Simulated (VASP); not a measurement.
SmSb, 2 atoms in the cell. It takes space group Fm-3m (No. 225, cubic). Conventional cell: a = 6.268 Å, b = 6.268 Å, c = 6.268 Å, α = 90.00°, β = 90.00°, γ = 90.00°. Around Sm (site symmetry m-3m) lie 6 Sb at 3.13 Å. Sb (site symmetry m-3m) has 6 Sm at 3.13 Å as nearest neighbours. 

```yaml
Program: VASP 6.6.1
Task: single point
Functional: PBE
Potentials_or_basis: VASP PAW PBE potentials, release 64 (Sm, Sb)
Cutoff: 520 eV
k_mesh: 10 × 10 × 10
Occupations: tetrahedron
Spin: collinear spin, typed start
Starting_moments: "[5.0, 0.0] μB"
Dipole_correction: no
Further_INCAR_settings: ALGO = Fast; EDIFF = 1e-06; NBANDS = 22
```

Potentials or basis: VASP PAW PBE potentials, release 64 (Sm, Sb).

The run is started by

```sh
$ cat potpaw_PBE.64/Sm/POTCAR potpaw_PBE.64/Sb/POTCAR > POTCAR
$ mpirun -np 1 vasp_std > vasp.out
```

Hardware: 1 thread of Intel(R) Xeon(R) Platinum 8488C (Sapphire Rapids), with other jobs on the host.

Q: Estimate the wall time of this run.

A: Run time: 9.5 min on 1 thread of Intel(R) Xeon(R) Platinum 8488C (Sapphire Rapids), on a shared host, peak memory 0.33 GiB. Counts: scf iterations 54, k points 47.
